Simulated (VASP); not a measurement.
# TlS (Pm-3m) in VASP: single point with r2SCAN

Aim: the single point of TlS with r2SCAN.

Everything below comes from runs of VASP 6.6.1. Logs are shortened: lines on timing, memory, paths and dates and some standing lists are left out, and cuts for length are marked.

## Step 1: Starting point

Symmetry: Pm-3m, No. 221, cubic system. Conventional cell: a = 3.596 Å, b = 3.596 Å, c = 3.596 Å, α = 90.00°, β = 90.00°, γ = 90.00°. Around Tl (site symmetry m-3m) lie 8 S at 3.11 Å. S (site symmetry m-3m) is surrounded by 8 Tl at 3.11 Å.

The cell comes from a database or a generator and needn't be the stable form of this composition.

## Step 2: Single point, r2SCAN

POSCAR

```
TlS
1.0
    3.5956350000      0.0000000000      0.0000000000
    0.0000000000      3.5956350000      0.0000000000
    0.0000000000      0.0000000000      3.5956350000
Tl S
1 1
Direct
    0.5000000000      0.5000000000      0.5000000000
    0.0000000000      0.0000000000      0.0000000000
```

INCAR.step1

```
ALGO = Normal
EDIFF = 1E-4
ENCUT = 520
GGA = PE
ISMEAR = 0
LASPH = T
LCHARG = F
LREAL = F
LWAVE = T
NBANDS = 16
NELM = 100
PREC = Accurate
SIGMA = 0.1
```

INCAR.step2

```
ALGO = Normal
EDIFF = 1E-6
ENCUT = 520
ISIF = 2
ISMEAR = 0
ISTART = 1
LASPH = T
LCHARG = T
LELF = T
LMIXTAU = T
LREAL = F
LVHAR = T
LWAVE = F
METAGGA = R2SCAN
NBANDS = 16
NELM = 100
PREC = Accurate
SIGMA = 0.1
```

KPOINTS

```
k-points
0
Gamma
  6 6 6
```

Potentials or basis: VASP PAW PBE potentials, release 64 (Tl_d, S).

Launch:

```console
$ cat potpaw_PBE.64/Tl_d/POTCAR potpaw_PBE.64/S/POTCAR > POTCAR
$ cp INCAR.step1 INCAR
$ mpirun -np 1 vasp_std > vasp.out
$ cp INCAR.step2 INCAR
$ mpirun -np 1 vasp_std > vasp.out
```

OUTCAR:

```text
EDIFF = 1E-6
   ENCUT = 520
   ISIF = 2
   ISMEAR = 0
   ISTART = 1
   LASPH = T
   LREAL = F
   METAGGA = R2SCAN
   NELM = 100
   PREC = Accurate

 ion  position               nearest neighbor table
   1  0.500  0.500  0.500-   2 3.11   2 3.11   2 3.11   2 3.11   2 3.11   2 3.11   2 3.11   2 3.11

   2  0.000  0.000  0.000-   1 3.11   1 3.11   1 3.11   1 3.11   1 3.11   1 3.11   1 3.11   1 3.11

  LATTYP: Found a simple cubic cell.
 ALAT       =     3.5956350000

  Lattice vectors:

 A1 = (   3.5956350000,   0.0000000000,   0.0000000000)
 A2 = (   0.0000000000,   3.5956350000,   0.0000000000)
 A3 = (   0.0000000000,   0.0000000000,   3.5956350000)

Analysis of symmetry for initial positions (statically):
=====================================================================
 Subroutine PRICEL returns:
 Original cell was already a primitive cell.

 Routine SETGRP: Setting up the symmetry group for a
 simple cubic supercell.

 Subroutine GETGRP returns: Found 48 space group operations
 (whereof 48 operations were pure point group operations)
 out of a pool of 48 trial point group operations.

The static configuration has the point symmetry O_h .

Analysis of symmetry for dynamics (positions and initial velocities):
=====================================================================
 Subroutine PRICEL returns:
 Original cell was already a primitive cell.

 Routine SETGRP: Setting up the symmetry group for a
 simple cubic supercell.

 Subroutine GETGRP returns: Found 48 space group operations
 (whereof 48 operations were pure point group operations)
 out of a pool of 48 trial point group operations.

The dynamic configuration has the point symmetry O_h .

 Subroutine INISYM returns: Found 48 space group operations
 (whereof 48 operations are pure point group operations),
 and found     1 'primitive' translations

----------------------------------------------------------------------------------------

                                     Primitive cell

  volume of cell :      46.4865

  direct lattice vectors                    reciprocal lattice vectors
     3.595635000  0.000000000  0.000000000     0.278114992  0.000000000  0.000000000
     0.000000000  3.595635000  0.000000000     0.000000000  0.278114992  0.000000000
     0.000000000  0.000000000  3.595635000     0.000000000  0.000000000  0.278114992

  length of vectors
     3.595635000  3.595635000  3.595635000     0.278114992  0.278114992  0.278114992

  position of ions in fractional coordinates (direct lattice)
[... 75 lines left out ...]
   LREAL  =      F    real-space projection
   EDIFFG = 0.1E-04   stopping-criterion for IOM
   NSW    =      0    number of steps for IOM
   IBRION =     -1    ionic relax: 0-MD 1-quasi-New 2-CG
   NFREE  =      0    steps in history (QN), initial steepest desc. (CG)
   ISIF   =      2    stress and relaxation
   ISYM   =      2    0-nonsym 1-usesym 2-fastsym
   POTIM  = 0.5000    time-step for ionic-motion
   TEBEG  =    0.0;   TEEND  =   0.0 temperature during run
   PSTRESS=    0.0 pullay stress
   NELECT =      19.0000    total number of electrons
   NUPDOWN=      -1.0000    fix difference up-down
   EMIN   =  10.00;   EMAX   =-10.00  energy-range for DOS
   EFERMI =   0.00;   METHOD = LEGACY
   ISMEAR =     0;   SIGMA  =   0.10  broadening in eV -4-tet -1-fermi 0-gaus
   EFERMI_NEDOS =   21; number of points for ismear=-14 and -15
   IALGO  =     38    algorithm
   IMIX   =      4    mixing-type and parameters
     AMIX     =   0.40;   BMIX     =  1.00
     AMIX_MAG =   1.60;   BMIX_MAG =  1.00
  volume/ion in A,a.u.               =      23.24       156.85
  Fermi-wavevector in a.u.,A,eV,Ry     =   1.214928  2.295880 20.082870  1.476049
  Thomas-Fermi vector in A             =   2.350331
   LORBIT       =      0    0 simple, 1 ext, 2 COOP (PROOUT), +10 PAW based schemes
   METAGGA = R2SCAN    functional components
   LHFCALC =     F    Hartree Fock is set to
   AEXX    =    0.0000 exact exchange contribution
   IVDW    =     0    specifies the selected vdW correction
   LEPSILON=     F    determine dielectric tensor
   LRPA    =     F    only Hartree local field effects (RPA)
 non-spin polarized calculation
 Gauss-broadening in eV      SIGMA  =   0.10
  energy-cutoff  :      520.00
  volume of cell :       46.49
 maximum number of plane-waves:      1273
 NGX is ok and might be reduce to    28
   NGX = 13   NGY = 13   NGZ = 13

 number of electron      18.9999995 magnetization

 Free energy of the ion-electron system (eV)
  ---------------------------------------------------
  ext. energy  EPLUGINS =         0.00000000
  ---------------------------------------------------
  free energy    TOTEN  =       -61.25653582 eV

  energy without entropy =      -61.24835190  energy(sigma->0) =      -61.25244386

 E-fermi :   5.1169     XC(G=0): -10.8137

 val. band max:        5.0913954102   @ k =   0.5000   0.5000   0.0000
 cond. band min:       5.2151444209   @ k =   0.5000   0.1667   0.1667
 fundamental gap:      0.1237490107
 Fermi energy:         5.1169121446

 k-point     1 :       0.0000    0.0000    0.0000
  band No.  band energies     occupation
      1      -8.0730      2.00000
      2      -6.0322      2.00000
      3      -6.0322      2.00000
      4      -5.6226      2.00000
      5      -5.6226      2.00000
      6      -5.6226      2.00000
[... 357 lines left out ...]
      3      -5.9855      2.00000
      4      -5.9855      2.00000
      5      -5.4862      2.00000
      6      -5.4862      2.00000
[... 8 lines left out ...]
     15      21.6762      0.00000
     16      21.6762      0.00000

------------------------ aborting loop because EDIFF is reached ----------------------------------------

  FORCE on cell =-STRESS in cart. coord.  units (eV):
  Direction    XX          YY          ZZ          XY          YZ          ZX
  --------------------------------------------------------------------------------------
  -------------------------------------------------------------------------------------
  Total       -0.3363816     -0.3363816     -0.3363816      0.0000000     -0.0000000      0.0000000
  in kB      -11.5935394    -11.5935394    -11.5935394      0.0000000     -0.0000000      0.0000000
  external PRESSURE =     -11.5935394 kB  Pullay stress =       0.0000000 kB

 VOLUME and BASIS-vectors are now :
 -----------------------------------------------------------------------------
  energy-cutoff  :      520.00
  volume of cell :       46.49
      direct lattice vectors                 reciprocal lattice vectors
     3.595635000  0.000000000  0.000000000     0.278114992  0.000000000  0.000000000
     0.000000000  3.595635000  0.000000000     0.000000000  0.278114992  0.000000000
     0.000000000  0.000000000  3.595635000     0.000000000  0.000000000  0.278114992

 POSITION                                       TOTAL-FORCE (eV/Angst)
 -----------------------------------------------------------------------------------
      1.79782      1.79782      1.79782         0.000000      0.000000      0.000000
      0.00000      0.00000      0.00000         0.000000      0.000000      0.000000
 -----------------------------------------------------------------------------------
    total drift:                                0.000000      0.000000      0.000000

  FREE ENERGIE OF THE ION-ELECTRON SYSTEM (eV)
  ---------------------------------------------------
  free  energy   TOTEN  =       -61.2565358196 eV

  energy  without entropy=      -61.2483519046  energy(sigma->0) =      -61.25244386
```

OSZICAR.step1:

```text
N       E                     dE             d eps       ncg     rms          rms(c)
DAV:   1     0.789011177338E+02    0.78901E+02   -0.94765E+03   648   0.105E+03
DAV:   2    -0.475187490850E+01   -0.83653E+02   -0.81364E+02   816   0.225E+02
DAV:   3    -0.658046222590E+01   -0.18286E+01   -0.18172E+01   776   0.295E+01
DAV:   4    -0.658916374878E+01   -0.87015E-02   -0.87009E-02   856   0.251E+00
DAV:   5    -0.658925809986E+01   -0.94351E-04   -0.94351E-04   776   0.249E-01    0.530E+00
DAV:   6    -0.625735169468E+01    0.33191E+00   -0.62052E-01   688   0.564E+00    0.398E+00
DAV:   7    -0.625194661983E+01    0.54051E-02   -0.69273E-02   752   0.161E+00    0.220E+00
DAV:   8    -0.625021333521E+01    0.17333E-02   -0.12338E-02   744   0.926E-01    0.222E-01
DAV:   9    -0.624956971046E+01    0.64362E-03   -0.20391E-03   752   0.392E-01    0.712E-02
DAV:  10    -0.624960586218E+01   -0.36152E-04   -0.16927E-04   704   0.807E-02
   1 F= -.62496059E+01 E0= -.62440958E+01  d E =-.110202E-01
```

Wall time 22 s (1 thread of Intel Xeon 6975P-C (Granite Rapids), shared host); peak memory 0.17 GiB.

What came out:

- Free energy: -61.2565 eV
- Pressure: -1.2 GPa
- Band gap on the k mesh: none (metal or under the smearing width)

Caveat: the PAW data sets were made with another functional, which shifts forces and pressure a little. Spin-orbit coupling is left out, which matters for the levels of Tl.
